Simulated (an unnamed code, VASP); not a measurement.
# NaCrCl3: VASP beside the unnamed code, part 2 of 2

Wanted: the spread between two codes on one cell, functional and k mesh. The cell is taken from a series of runs on this material, whose earlier steps may have relaxed, scaled, displaced or heated it; both programs get it as it stands.

VASP 6.6.1 and the unnamed code.

So far: Starting point; the unnamed code: relaxation of cell and atoms, RPBE.

The structure was built from a prototype and need not be the compound's stable phase.

## (3) VASP: relaxation of cell and atoms, RPBE

Level of this step: VASP Kohn-Sham DFT of a periodic cell, RPBE, VASP PAW PBE potentials, recommended, spin-polarised from a ferromagnetic start (one magnetic atom a cell); plane waves and PAW (Cr_pv, Cl, Na_pv) (VASP).

The same cell, functional, mesh and smearing now go to VASP, with its own data sets.

Lines of VASP's logs that name or quote its potential files are left out.

File INCAR:

```
SYSTEM = NaCrCl3
PREC = Accurate ; ENCUT = 600
EDIFF = 1E-6 ; ISMEAR = -1
SIGMA = 0.05 ; LREAL = .False.
LASPH = .True. ; NELM = 150
ALGO = Normal ; ISIF = 3
LWAVE = .False. ; LCHARG = .False.
ISPIN = 2 ; MAGMOM = 3 0 0 0 0
LORBIT = 11 ; LMAXMIX = 4
GGA = RP ; IBRION = 2
NSW = 70 ; EDIFFG = -0.02
```

File POSCAR:

```
NaCrCl3
1.0
    4.7974236500      0.0000000000      0.0000000000
    0.0000000000      4.7974236500      0.0000000000
    0.0000000000      0.0000000000      5.3916237100
Cr Cl Na
1 3 1
Direct
    0.0000000000      0.0000000000      0.0000000000
    0.5000000000      0.0000000000      0.0000000000
    0.0000000000      0.5000000000      0.0000000000
    0.0000000000      0.0000000000      0.5000000000
    0.5000000000      0.5000000000      0.5000000000
```

File KPOINTS:

```
regular mesh
0
Gamma
  5 5 4
  0 0 0
```

PAW data sets: Cr_pv, Cl and Na_pv (PBE family, release 64).

On the command line:

```bash
mpirun -np 1 vasp_std > vasp.out
```

Numbers of over 12 decimals in the logs are rounded to 6 here.

The program printed:

```text
[banner, memory and clock lines left out]
POSCAR found type information on POSCAR CrClNa
 POSCAR found :  3 types and       5 ions
|                                                                             |
|                                                                             |
|     You enforced a specific xc type in the INCAR file but a different       |
|     [... a line on the potential file left out ...]
|     I HOPE YOU KNOW WHAT YOU ARE DOING!                                     |
|                                                                             |

 LDA part: xc-table for (Slater+PW92), standard interpolation
 POSCAR, INCAR and KPOINTS ok, starting setup
 FFT: planning ... GRIDC
 FFT: planning ... GRID_SOFT
 FFT: planning ... GRID
 WAVECAR not read
 entering main loop
N       E                     dE             d eps       ncg     rms          rms(c)
DAV:   1     0.431384227761E+03    0.43138E+03   -0.20965E+04  1936   0.162E+03
DAV:   2     0.327230143805E+02   -0.39866E+03   -0.38548E+03  2036   0.411E+02
DAV:   3    -0.197844572507E+02   -0.52507E+02   -0.51379E+02  2230   0.143E+02
DAV:   4    -0.218467619571E+02   -0.20623E+01   -0.20562E+01  2106   0.295E+01
DAV:   5    -0.219102433462E+02   -0.63481E-01   -0.63451E-01  2560   0.532E+00    0.109E+01
DAV:   6    -0.211350838547E+02    0.77516E+00   -0.80759E+00  2288   0.194E+01    0.771E+00
DAV:   7    -0.211412318891E+02   -0.61480E-02   -0.79850E-01  2090   0.754E+00    0.502E+00
DAV:   8    -0.211506787589E+02   -0.94469E-02   -0.10077E-01  2086   0.234E+00    0.240E+00
DAV:   9    -0.211496663565E+02    0.10124E-02   -0.34868E-02  1920   0.148E+00    0.563E-01
DAV:  10    -0.211512153319E+02   -0.15490E-02   -0.65937E-03  2126   0.578E-01    0.244E-01
DAV:  11    -0.211517570871E+02   -0.54176E-03   -0.24032E-03  1936   0.355E-01    0.138E-01
DAV:  12    -0.211518766580E+02   -0.11957E-03   -0.41791E-04  2036   0.174E-01    0.937E-02
DAV:  13    -0.211519750983E+02   -0.98440E-04   -0.42572E-04  1930   0.143E-01    0.475E-02
DAV:  14    -0.211520101096E+02   -0.35011E-04   -0.13764E-04  1976   0.100E-01    0.329E-02
DAV:  15    -0.211520108846E+02   -0.77498E-06   -0.41527E-05  2146   0.458E-02    0.117E-02
DAV:  16    -0.211520141889E+02   -0.33043E-05   -0.99788E-06  2024   0.192E-02    0.497E-03
DAV:  17    -0.211520145167E+02   -0.32779E-06   -0.54511E-07  1576   0.655E-03
   1 F= -.21152015E+02 E0= -.21145907E+02  d E =-.211520E+02  mag=     4.0000
[... from here on, the cycles between the ionic steps are left out ...]
   2 F= -.21204727E+02 E0= -.21197445E+02  d E =-.527127E-01  mag=     4.0000
   3 F= -.21223711E+02 E0= -.21215949E+02  d E =-.716961E-01  mag=     4.0000
   4 F= -.21225162E+02 E0= -.21217386E+02  d E =-.731476E-01  mag=     4.0000
   5 F= -.21261672E+02 E0= -.21254370E+02  d E =-.365104E-01  mag=     4.0000
   6 F= -.21281114E+02 E0= -.21274441E+02  d E =-.559521E-01  mag=     4.0000
   7 F= -.21281708E+02 E0= -.21275193E+02  d E =-.565455E-01  mag=     4.0000
   8 F= -.21281737E+02 E0= -.21275191E+02  d E =-.565746E-01  mag=     4.0000
       N       E                     dE             d eps       ncg     rms          rms(c)
DAV:   1    -0.213027785961E+02   -0.21041E-01   -0.58597E-01  1968   0.667E+00    0.112E+00
DAV:   2    -0.212845603232E+02    0.18218E-01   -0.44521E-02  1958   0.211E+00    0.680E-01
DAV:   3    -0.212831216732E+02    0.14387E-02   -0.81570E-03  2006   0.568E-01    0.293E-01
DAV:   4    -0.212827141526E+02    0.40752E-03   -0.18490E-03  2376   0.243E-01    0.168E-01
DAV:   5    -0.212826482266E+02    0.65926E-04   -0.13672E-04  2272   0.101E-01    0.989E-02
DAV:   6    -0.212826292369E+02    0.18990E-04   -0.81274E-05  2090   0.587E-02    0.462E-02
DAV:   7    -0.212826351679E+02   -0.59310E-05   -0.22247E-05  2046   0.359E-02    0.171E-02
DAV:   8    -0.212826342806E+02    0.88730E-06   -0.46284E-06  2006   0.129E-02
   9 F= -.21282634E+02 E0= -.21276047E+02  d E =-.897598E-03  mag=     4.0000
[... lines that VASP prints between these steps are left out, but for these:]
 ZBRENT: interpolating
 ZBRENT: extrapolating
 ZBRENT: bracketing found
 ZBRENT: interpolating
 reached required accuracy - stopping structural energy minimisation
```

Parts of OUTCAR (step 3):

```text
 ion  position               nearest neighbor table
   1  0.000  0.000  0.000-   2 2.40   3 2.40   3 2.40   2 2.40   4 2.70   4 2.70
   2  0.500  0.000  0.000-   1 2.40   1 2.40
   3  0.000  0.500  0.000-   1 2.40   1 2.40
   4  0.000  0.000  0.500-   1 2.70   1 2.70
   5  0.500  0.500  0.500-

The overall configuration has the point symmetry D_4h.

----------------------------------------------------------------------------------------

  volume of cell :     124.0897

  direct lattice vectors                    reciprocal lattice vectors
     4.797423650  0.000000000  0.000000000     0.208445214  0.000000000  0.000000000
     0.000000000  4.797423650  0.000000000     0.000000000  0.208445214  0.000000000
     0.000000000  0.000000000  5.391623710     0.000000000  0.000000000  0.185472884

 Following reciprocal coordinates:
            Coordinates               Weight
  0.000000  0.000000  0.000000      1.000000
  0.200000  0.000000  0.000000      4.000000
  0.400000  0.000000  0.000000      4.000000
  0.200000  0.200000  0.000000      4.000000
  0.400000  0.200000  0.000000      8.000000
  0.400000  0.400000  0.000000      4.000000
  0.000000  0.000000  0.250000      2.000000
  0.200000  0.000000  0.250000      8.000000
[...]
k-point    12 :       0.4000    0.4000    0.2500
  band No.  band energies     occupation
      1     -37.9028      1.00000
      2     -37.7855      1.00000
      3     -37.7855      1.00000
      4     -22.4792      1.00000
      5     -22.4792      1.00000
      6     -22.4782      1.00000
      7     -12.9491      1.00000
      8     -12.7656      1.00000
      9     -12.7644      1.00000
     10      -3.3206      1.00000
     11      -1.9482      1.00000
     12      -1.7977      1.00000
     13      -1.7603      1.00000
     14      -1.6447      1.00000
     15      -1.5421      1.00000
     16      -0.1276      1.00000
     17      -0.1250      1.00000
     18       0.1454      1.00000
     19       5.3314      0.00000
     20       5.3677      0.00000
     21       5.5703      0.00000
     22       5.7090      0.00000
     23       6.0947      0.00000
     24       6.5011      0.00000
     25       8.3537      0.00000
     26       8.9144      0.00000

 k-point    13 :       0.0000    0.0000    0.5000
  band No.  band energies     occupation
      1     -37.9032      1.00000
      2     -37.7848      1.00000
      3     -37.7848      1.00000
      4     -22.4788      1.00000
      5     -22.4788      1.00000
      6     -22.4787      1.00000
      7     -13.1045      1.00000
      8     -12.8751      1.00000
      9     -12.6137      1.00000
     10      -2.4850      1.00000
     11      -2.0587      1.00000
     12      -2.0587      1.00000
     13      -1.3103      1.00000
     14      -1.0074      1.00000
     15      -1.0074      1.00000
     16      -0.6360      1.00000
     17      -0.2989      1.00000
     18      -0.2989      1.00000
     19       4.6037      0.00000
     20       4.8421      0.00000
     21       5.2652      0.00000
     22       5.2920      0.00000
     23       5.2920      0.00000
     24       6.4841      0.00000
     25       7.2145      0.00000
     26       9.6712      0.00000

 k-point    14 :       0.2000    0.0000    0.5000
  band No.  band energies     occupation
      1     -37.9032      1.00000
      2     -37.7850      1.00000
      3     -37.7848      1.00000
      4     -22.4790      1.00000
      5     -22.4788      1.00000
      6     -22.4786      1.00000
      7     -13.0471      1.00000
      8     -12.8709      1.00000
      9     -12.6467      1.00000
     10      -2.7538      1.00000
     11      -1.9713      1.00000
     12      -1.8854      1.00000
     13      -1.7180      1.00000
     14      -0.9985      1.00000
     15      -0.9701      1.00000
     16      -0.5275      1.00000
     17      -0.4910      1.00000
     18      -0.2209      1.00000
     19       4.8486      0.00000
     20       4.9618      0.00000
     21       5.2972      0.00000
     22       5.3784      0.00000
     23       5.7050      0.00000
     24       6.5887      0.00000
     25       7.6168      0.00000
     26       9.2486      0.00000

------------------------ aborting loop because EDIFF is reached ----------------------------------------

  FORCE on cell =-STRESS in cart. coord.  units (eV):
  Direction    XX          YY          ZZ          XY          YZ          ZX
  --------------------------------------------------------------------------------------
  augment    74.45705    74.45705    73.66227    -0.00000     0.00000    -0.00000
  -------------------------------------------------------------------------------------
  Total       -0.0038653     -0.0038653     -0.0072860      0.0000000      0.0000000      0.0000000
  in kB       -0.0491772     -0.0491772     -0.0926986      0.0000000      0.0000000      0.0000000
  external PRESSURE =      -0.0636843 kB  Pullay stress =       0.0000000 kB

 VOLUME and BASIS-vectors are now :
 -----------------------------------------------------------------------------
  energy-cutoff  :      600.00
  volume of cell :      125.93
      direct lattice vectors                 reciprocal lattice vectors
     5.026115389  0.000000000  0.000000000     0.198960812  0.000000000  0.000000000
     0.000000000  5.026115389  0.000000000     0.000000000  0.198960812  0.000000000
     0.000000000 -0.000000000  4.984953646     0.000000000 -0.000000000  0.200603671

 POSITION                                       TOTAL-FORCE (eV/Angst)
 -----------------------------------------------------------------------------------
      0.00000      5.02612      0.00000         0.000000      0.000000      0.000000
      2.51306     -0.00000      4.98495         0.000000      0.000000      0.000000
      0.00000      2.51306      4.98495         0.000000     -0.000000      0.000000
      0.00000      5.02612      2.49248         0.000000      0.000000      0.000000
      2.51306      2.51306      2.49248         0.000000     -0.000000      0.000000
 -----------------------------------------------------------------------------------
    total drift:                               -0.000000      0.000000      0.000000

  FREE ENERGIE OF THE ION-ELECTRON SYSTEM (eV)
  ---------------------------------------------------
  free  energy   TOTEN  =       -21.2826342806 eV

  energy  without entropy=      -21.2694603969  energy(sigma->0) =      -21.27604734

 reached required accuracy - stopping structural energy minimisation

 total charge
# of ion       s       p       d       tot
------------------------------------------
    1        0.178   6.141   4.094  10.413
    2        1.599   3.568   0.000   5.167
    3        1.599   3.568   0.000   5.167
    4        1.599   3.571   0.000   5.169
    5        0.012   5.949   0.000   5.961
--------------------------------------------------
tot          4.987  22.795   4.094  31.877

 magnetization (x)
# of ion       s       p       d       tot
------------------------------------------
    1        0.035   0.026   3.633   3.694
    2        0.004  -0.018   0.000  -0.014
    3        0.004  -0.018   0.000  -0.014
    4        0.003  -0.021   0.000  -0.018
    5        0.000   0.000   0.000   0.001
--------------------------------------------------
tot          0.047  -0.030   3.633   3.649

[... 4 further parts left out ...]
```

Oxides and halides of Cr are often magnetic insulators, and a metal at this level, without U or exact exchange, may be an artefact.

## (4) Side by side

Known differences besides the potentials themselves: the data sets hold 44 valence electrons in the unnamed code (on its default PAW (the set named soft_2) files) and 40 in VASP; the cutoff is 420 eV in the unnamed code and 600 eV in VASP; the unnamed code makes its cores anew for this functional, VASP keeps those of its PBE data sets; the unnamed code adds a Pulay correction to the stress that steers its cell, VASP none; site moments are counted in spheres of each program's own size. Total energies have different zeros and are not compared.

Compared:

```
                                         quantity  unnamed   VASP  difference
                                      volume (Å³)  125.87  125.93     -0.04 %
edge a after relaxation, in the typed setting (Å)   5.027   5.026     +0.03 %
edge c after relaxation, in the typed setting (Å)   4.980   4.985     -0.10 %
                                total moment (μB)    4.00    4.00        0.00
                               moment on Cr1 (μB)    3.50    3.69       -0.19
```

## (5) What came out

```json
{
  "difference in edge c after relaxation, in the typed setting (relaxation of cell and atoms, RPBE)": "-0.10 %"
}
```

In words: The difference in edge c after relaxation, in the typed setting is -0.10 % (relaxation of cell and atoms, RPBE), within the 1.2 % picked in this series as the mark of a large difference, as far as the stopping tolerances let one tell. The data sets hold unlike numbers of valence electrons (44 in the unnamed code and 40 in VASP), so part of the differences may come from the potentials. Such differences can come from data sets, numerical settings and the points named under the comparisons, not from the functional's error against experiment.

[Lines on the potential files, build, host, timing and source positions are cut from VASP's logs without a mark.]

[Logs are printed without paths, hosts, clocks, repeated set-up lines and the standing remarks that a program may print on its own settings, such as how far it seeks lower states.]

[Hosts, paths, dates, database ids (printed as entryN), source tags and the programs' standing remarks are cut or masked in the printed files.]

[VASP runs that did not converge can be left out without a line of their own.]
